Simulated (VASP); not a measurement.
# ZrZn (Pm-3m) in VASP: notebook

The runs below take ZrZn through single point, relaxation of cell and atoms, with PBEsol.

Program: VASP 6.6.1. These are calculated values, not measurements. Logs are shortened: lines on timing, memory, paths and dates and some standing lists are left out, and cuts for length are marked.

**1. The crystal as given**

Symmetry: Pm-3m, No. 221, cubic system. The conventional cell has a = 3.292 Å, b = 3.292 Å, c = 3.292 Å, α = 90.00°, β = 90.00°, γ = 90.00°. Zr (site symmetry m-3m) is surrounded by 8 Zn at 2.85 Å. Zn (site symmetry m-3m) is surrounded by 8 Zr at 2.85 Å.

**2. Single point, PBEsol**

File INCAR:

```
PREC     = Accurate       # precision mode
ENCUT    = 520            # plane-wave cutoff, eV
EDIFF    = 1E-6           # SCF threshold, eV
ISMEAR   = 0              # smearing method
SIGMA    = 0.1            # smearing width, eV
LREAL    = False          # projectors in reciprocal space
LASPH    = True           # aspherical terms in the spheres
NELM     = 100            # most SCF steps
ALGO     = Normal         # electronic algorithm
ISIF     = 2              # what is computed and relaxed
LWAVE    = False          # write WAVECAR
LCHARG   = False          # write CHGCAR
GGA      = PS             # functional
NBANDS   = 19             # bands
```

File KPOINTS:

```
Automatic mesh
0
Gamma
  12 12 12
```

File POSCAR:

```
ZrZn
1.0
    3.2923369565      0.0000000000      0.0000000000
    0.0000000000      3.2923369565      0.0000000000
    0.0000000000      0.0000000000      3.2923369565
Zr Zn
1 1
Direct
    0.5000000000      0.5000000000      0.5000000000
    0.0000000000      0.0000000000      0.0000000000
```

Potentials or basis: VASP PAW PBE potentials, release 64 (Zr_sv, Zn).

The run is started by

```console
cat potpaw_PBE.64/Zr_sv/POTCAR potpaw_PBE.64/Zn/POTCAR > POTCAR
mpirun -np 1 vasp_std > vasp.out
```

OUTCAR:

```text
PREC = Accurate
   ENCUT = 520
   EDIFF = 1E-6
   ISMEAR = 0
   LREAL = False
   LASPH = True
   NELM = 100
   ISIF = 2
   GGA = PS

 ion  position               nearest neighbor table
   1  0.500  0.500  0.500-   2 2.85   2 2.85   2 2.85   2 2.85   2 2.85   2 2.85   2 2.85   2 2.85

   2  0.000  0.000  0.000-   1 2.85   1 2.85   1 2.85   1 2.85   1 2.85   1 2.85   1 2.85   1 2.85

  LATTYP: Found a simple cubic cell.
 ALAT       =     3.2923369565

  Lattice vectors:

 A1 = (   3.2923369565,   0.0000000000,   0.0000000000)
 A2 = (   0.0000000000,   3.2923369565,   0.0000000000)
 A3 = (   0.0000000000,   0.0000000000,   3.2923369565)

Analysis of symmetry for initial positions (statically):
=====================================================================
 Subroutine PRICEL returns:
 Original cell was already a primitive cell.

 Routine SETGRP: Setting up the symmetry group for a
 simple cubic supercell.

 Subroutine GETGRP returns: Found 48 space group operations
 (whereof 48 operations were pure point group operations)
 out of a pool of 48 trial point group operations.

The static configuration has the point symmetry O_h .

Analysis of symmetry for dynamics (positions and initial velocities):
=====================================================================
 Subroutine PRICEL returns:
 Original cell was already a primitive cell.

 Routine SETGRP: Setting up the symmetry group for a
 simple cubic supercell.

 Subroutine GETGRP returns: Found 48 space group operations
 (whereof 48 operations were pure point group operations)
 out of a pool of 48 trial point group operations.

The dynamic configuration has the point symmetry O_h .

 Subroutine INISYM returns: Found 48 space group operations
 (whereof 48 operations are pure point group operations),
 and found     1 'primitive' translations

----------------------------------------------------------------------------------------

                                     Primitive cell

  volume of cell :      35.6872

  direct lattice vectors                    reciprocal lattice vectors
     3.292336956  0.000000000  0.000000000     0.303735618  0.000000000  0.000000000
     0.000000000  3.292336956  0.000000000     0.000000000  0.303735618  0.000000000
     0.000000000  0.000000000  3.292336956     0.000000000  0.000000000  0.303735618

  length of vectors
     3.292336956  3.292336956  3.292336956     0.303735618  0.303735618  0.303735618

  position of ions in fractional coordinates (direct lattice)
     0.500000000  0.500000000  0.500000000
     0.000000000  0.000000000  0.000000000

  ion indices of the primitive-cell ions
   primitive index   ion index
                 1           1
                 2           2

----------------------------------------------------------------------------------------

 KPOINTS: Automatic mesh

Automatic generation of k-mesh.
 Grid dimensions read from file:
 generate k-points for:   12   12   12

 Generating k-lattice:

  Cartesian coordinates                     Fractional coordinates (reciprocal lattice)
     0.025311301  0.000000000  0.000000000     0.083333333  0.000000000  0.000000000
     0.000000000  0.025311301  0.000000000     0.000000000  0.083333333  0.000000000
     0.000000000  0.000000000  0.025311301     0.000000000  0.000000000  0.083333333

  Length of vectors
     0.025311301  0.025311301  0.025311301

  Shift w.r.t. Gamma in fractional coordinates (k-lattice)
     0.000000000  0.000000000  0.000000000

 Subroutine IBZKPT returns following result:
 ===========================================

 Found     84 irreducible k-points:

 Following reciprocal coordinates:
            Coordinates               Weight
  0.000000  0.000000  0.000000      1.000000
  0.083333  0.000000  0.000000      6.000000
  0.166667  0.000000  0.000000      6.000000
  0.250000  0.000000  0.000000      6.000000
  0.333333  0.000000  0.000000      6.000000
  0.416667  0.000000  0.000000      6.000000
[... 16 lines left out ...]
  0.333333  0.333333  0.000000     12.000000
  0.416667  0.333333  0.000000     24.000000
 [... further k-points ...]
   k-points           NKPTS =     84   k-points in BZ     NKDIM =     84   number of bands    NBANDS=     19
   number of dos      NEDOS =    301   number of ions     NIONS =      2
   total plane-waves  NPLWV =  13824
   dimension x,y,z NGX =    24 NGY =   24 NGZ =   24
   dimension x,y,z NGXF=    48 NGYF=   48 NGZF=   48
   ions per type =               1   1
   NGX,Y,Z   is equivalent  to a cutoff of  12.12, 12.12, 12.12 a.u.
   NGXF,Y,Z  is equivalent  to a cutoff of  24.24, 24.24, 24.24 a.u.
 SYSTEM =  unknown system
   PREC   = accura    normal or accurate (medium, high low for compatibility)
   ISTART =      0    job   : 0-new  1-cont  2-samecut
   ICHARG =      2    charge: 1-file 2-atom 10-const
   ISPIN  =      1    spin polarized calculation?
   LNONCOLLINEAR =      F non collinear calculations
   LSORBIT =      F    spin-orbit coupling
   LASPH  =      T    aspherical Exc in radial PAW
   ENCUT  =  520.0 eV  38.22 Ry    6.18 a.u.   6.12  6.12  6.12*2*pi/ulx,y,z
   NELM   =    100;   NELMIN=  2; NELMDL= -5     # of ELM steps
   EDIFF  = 0.1E-05   stopping-criterion for ELM
   LREAL  =      F    real-space projection
   EDIFFG = 0.1E-04   stopping-criterion for IOM
   NSW    =      0    number of steps for IOM
   IBRION =     -1    ionic relax: 0-MD 1-quasi-New 2-CG
   NFREE  =      0    steps in history (QN), initial steepest desc. (CG)
   ISIF   =      2    stress and relaxation
   ISYM   =      2    0-nonsym 1-usesym 2-fastsym
   POTIM  = 0.5000    time-step for ionic-motion
   TEBEG  =    0.0;   TEEND  =   0.0 temperature during run
   PSTRESS=    0.0 pullay stress
   NELECT =      24.0000    total number of electrons
   NUPDOWN=      -1.0000    fix difference up-down
   EMIN   =  10.00;   EMAX   =-10.00  energy-range for DOS
   EFERMI =   0.00;   METHOD = LEGACY
   ISMEAR =     0;   SIGMA  =   0.10  broadening in eV -4-tet -1-fermi 0-gaus
   EFERMI_NEDOS =   21; number of points for ismear=-14 and -15
   IALGO  =     38    algorithm
   IMIX   =      4    mixing-type and parameters
     AMIX     =   0.40;   BMIX     =  1.00
     AMIX_MAG =   1.60;   BMIX_MAG =  1.00
  volume/ion in A,a.u.               =      17.84       120.41
  Fermi-wavevector in a.u.,A,eV,Ry     =   1.434303  2.710440 27.990255  2.057226
  Thomas-Fermi vector in A             =   2.553726
   LORBIT       =      0    0 simple, 1 ext, 2 COOP (PROOUT), +10 PAW based schemes
   GGA     = PS    functional components
   LHFCALC =     F    Hartree Fock is set to
   AEXX    =    0.0000 exact exchange contribution
   IVDW    =     0    specifies the selected vdW correction
   LEPSILON=     F    determine dielectric tensor
   LRPA    =     F    only Hartree local field effects (RPA)
 non-spin polarized calculation
 Gauss-broadening in eV      SIGMA  =   0.10
  energy-cutoff  :      520.00
  volume of cell :       35.69
 maximum number of plane-waves:       976
   NGX = 13   NGY = 13   NGZ = 13

 number of electron      23.9999965 magnetization

 Free energy of the ion-electron system (eV)
  ---------------------------------------------------
  ext. energy  EPLUGINS =         0.00000000
  ---------------------------------------------------
  free energy    TOTEN  =       -11.26720757 eV

  energy without entropy =      -11.26587764  energy(sigma->0) =      -11.26654261

 E-fermi :   7.0479     XC(G=0): -11.7861

 val. band max:        7.0067522794   @ k =   0.5000   0.3333   0.0000
 cond. band min:       7.1128120227   @ k =   0.5000   0.1667   0.0833
 fundamental gap:      0.1060597432
 Fermi energy:         7.0478521881

 k-point     1 :       0.0000    0.0000    0.0000
  band No.  band energies     occupation
      1     -41.6881      2.00000
      2     -19.5658      2.00000
      3     -19.5658      2.00000
      4     -19.5658      2.00000
      5      -1.0210      2.00000
      6      -0.3602      2.00000
[... 11 lines left out ...]
     18      12.6548      0.00000
     19      18.8589      0.00000

 k-point     2 :       0.0833    0.0000    0.0000
  band No.  band energies     occupation
      1     -41.6857      2.00000
      2     -19.5968      2.00000
      3     -19.5633      2.00000
      4     -19.5633      2.00000
      5      -0.8980      2.00000
      6      -0.3500      2.00000
[... 11 lines left out ...]
     18      13.1901      0.00000
     19      19.2297      0.00000

 k-point     3 :       0.1667    0.0000    0.0000
  band No.  band energies     occupation
      1     -41.6791      2.00000
      2     -19.6805      2.00000
      3     -19.5564      2.00000
      4     -19.5564      2.00000
      5      -0.5463      2.00000
      6      -0.3220      2.00000
[... 11 lines left out ...]
     18      14.2347      0.00000
     19      18.6596      0.00000

 k-point     4 :       0.2500    0.0000    0.0000
  band No.  band energies     occupation
      1     -41.6700      2.00000
      2     -19.7928      2.00000
      3     -19.5469      2.00000
      4     -19.5469      2.00000
      5      -0.2834      2.00000
      6      -0.2316      2.00000
[... 11 lines left out ...]
     18      15.4228      0.00000
     19      17.5383      0.00000

 k-point     5 :       0.3333    0.0000    0.0000
  band No.  band energies     occupation
      1     -41.6610      2.00000
      2     -19.9029      2.00000
      3     -19.5374      2.00000
      4     -19.5374      2.00000
      5      -0.2446      2.00000
      6      -0.1390      2.00000
[... 11 lines left out ...]
     18      16.6826      0.00000
     19      16.6826      0.00000
[... 334 lines left out ...]
      2     -19.9481      2.00000
      3     -19.7413      2.00000
      4     -19.5098      2.00000
      5      -0.2338      2.00000
      6      -0.2112      2.00000
[... 11 lines left out ...]
     18      16.4442      0.00000
     19      17.5300      0.00000

 k-point    22 :       0.5000    0.2500    0.0000
  band No.  band energies     occupation
      1     -41.6346      2.00000
      2     -19.9757      2.00000
      3     -19.7377      2.00000
      4     -19.5071      2.00000
      5      -0.2255      2.00000
      6      -0.2238      2.00000
[... 11 lines left out ...]
     18      15.8975      0.00000
     19      17.5907      0.00000

 k-point    23 :       0.3333    0.3333    0.0000
  band No.  band energies     occupation
      1     -41.6347      2.00000
      2     -19.8624      2.00000
      3     -19.8490      2.00000
      4     -19.5069      2.00000
      5      -0.2703      2.00000
      6      -0.2299      2.00000
[... 11 lines left out ...]
     18      16.4610      0.00000
     19      17.1118      0.00000

 k-point    24 :       0.4167    0.3333    0.0000
  band No.  band energies     occupation
      1     -41.6283      2.00000
      2     -19.9310      2.00000
      3     -19.8440      2.00000
      4     -19.4995      2.00000
      5      -0.2947      2.00000
      6      -0.2526      2.00000
[... 11 lines left out ...]
     18      15.7801      0.00000
     19      16.8391      0.00000

 [... further k-points ...]

------------------------ aborting loop because EDIFF is reached ----------------------------------------

  FORCE on cell =-STRESS in cart. coord.  units (eV):
  Direction    XX          YY          ZZ          XY          YZ          ZX
  --------------------------------------------------------------------------------------
  -------------------------------------------------------------------------------------
  Total        0.0613639      0.0613639      0.0613639      0.0000000     -0.0000000      0.0000000
  in kB        2.7549326      2.7549326      2.7549326      0.0000000     -0.0000000      0.0000000
  external PRESSURE =       2.7549326 kB  Pullay stress =       0.0000000 kB

 VOLUME and BASIS-vectors are now :
 -----------------------------------------------------------------------------
  energy-cutoff  :      520.00
  volume of cell :       35.69
      direct lattice vectors                 reciprocal lattice vectors
     3.292336956  0.000000000  0.000000000     0.303735618  0.000000000  0.000000000
     0.000000000  3.292336956  0.000000000     0.000000000  0.303735618  0.000000000
     0.000000000  0.000000000  3.292336956     0.000000000  0.000000000  0.303735618

 POSITION                                       TOTAL-FORCE (eV/Angst)
 -----------------------------------------------------------------------------------
      1.64617      1.64617      1.64617         0.000000      0.000000      0.000000
      0.00000      0.00000      0.00000         0.000000      0.000000      0.000000
 -----------------------------------------------------------------------------------
    total drift:                                0.000000      0.000000     -0.000000

  FREE ENERGIE OF THE ION-ELECTRON SYSTEM (eV)
  ---------------------------------------------------
  free  energy   TOTEN  =       -11.2672075715 eV

  energy  without entropy=      -11.2658776416  energy(sigma->0) =      -11.26654261
```

It took 21 s on 1 thread of Intel Xeon Platinum 8259CL at 2.50GHz (Skylake/Cascade Lake), shared host; peak memory 0.18 GiB.

Results:

- Free energy: -11.2672 eV
- Pressure: 0.3 GPa
- Band gap on the k mesh: none (metal or under the smearing width)

Caveat: the PAW data sets were made with another functional, which shifts forces and pressure a little.

**3. Relaxation of cell and atoms, PBEsol**

This run uses another cell than the first one, of 18.56 Å³/atom, 1.040 times its volume.

File INCAR:

```
  ALGO = Normal
  EDIFF = 1E-6
  EDIFFG = -0.005
  ENCUT = 600
  GGA = PS
  IBRION = 2
  ISIF = 3
  ISMEAR = 0
  LASPH = True
  LCHARG = False
  LREAL = False
  LWAVE = False
  NELM = 100
  NSW = 100
  PREC = Accurate
  SIGMA = 0.1
```

File KPOINTS:

```
k-points
0
Gamma
  12 12 12
```

File POSCAR:

```
ZrZn
1.0
    3.3360000000      0.0000000000      0.0000000000
    0.0000000000      3.3360000000      0.0000000000
    0.0000000000      0.0000000000      3.3360000000
Zr Zn
1 1
Direct
    0.5000000000      0.5000000000      0.5000000000
    0.0000000000      0.0000000000      0.0000000000
```

Potentials or basis: VASP PAW PBE potentials, release 64 (Zr_sv, Zn).

The run is started by

```console
cat potpaw_PBE.64/Zr_sv/POTCAR potpaw_PBE.64/Zn/POTCAR > POTCAR
mpirun -np 1 vasp_std > vasp.out
```

It took 2.9 min on 1 thread of Intel Xeon Platinum 8259CL at 2.50GHz (Skylake/Cascade Lake), shared host; peak memory 0.21 GiB.

Results (log left out):

```
Free energy                            : -11.2678 eV
Relaxed volume                         : 17.88 Å³/atom
Relaxed cell                           : a = 3.295 Å, b = 3.295 Å, c = 3.295 Å, α = 90.00°, β = 90.00°, γ = 90.00°
Space group after relaxing (to 0.05 Å) : Pm-3m (No. 221)
Energy gained by relaxing              : 9.0 meV/atom
Ionic steps                            : 6
Pressure after relaxing                : 0.0 GPa
Band gap on the k mesh                 : none (metal or under the smearing width)
```

The path:
```tsv
step	energy change (eV)	largest force (eV/Å)	pressure (GPa)	volume (Å³)
1	0.0000	0.0000	-4.07	37.13
2	-0.0046	0.0000	3.97	34.65
3	-0.0181	0.0000	-0.07	35.76
4	-0.0181	0.0000	0.12	35.74
5	-0.0180	0.0000	-0.15	35.80
6	-0.0181	0.0000	0.00	35.76
```

Final structure:
```xyz
2
Lattice="3.2946 0.0000 0.0000 0.0000 3.2946 0.0000 0.0000 0.0000 3.2946" Properties=species:S:1:pos:R:3 pbc="T T T"
Zr    1.6473    1.6473    1.6473
Zn    0.0000    0.0000    0.0000
```

Levels at points of the mesh, in eV from the Fermi level:
| k point | band 10 | band 11 | band 12 | band 13 | band 14 | band 15 |
| --- | --- | --- | --- | --- | --- | --- |
| (0.00, 0.00, 0.00) | -7.04 | -0.95 | -0.95 | 3.58 | 3.58 | 3.58 |
| (0.50, 0.00, 0.00) | -4.28 | -4.19 | -0.67 | 0.68 | 0.68 | 3.64 |
| (0.50, 0.50, 0.00) | -4.48 | -0.44 | -0.27 | -0.27 | 2.11 | 2.11 |
| (0.50, 0.50, 0.50) | -2.86 | -2.86 | -2.86 | 0.44 | 5.13 | 5.13 |

Caveat: the PAW data sets were made with another functional, which shifts forces and pressure a little.

(Part 1 of 2 ends here.)
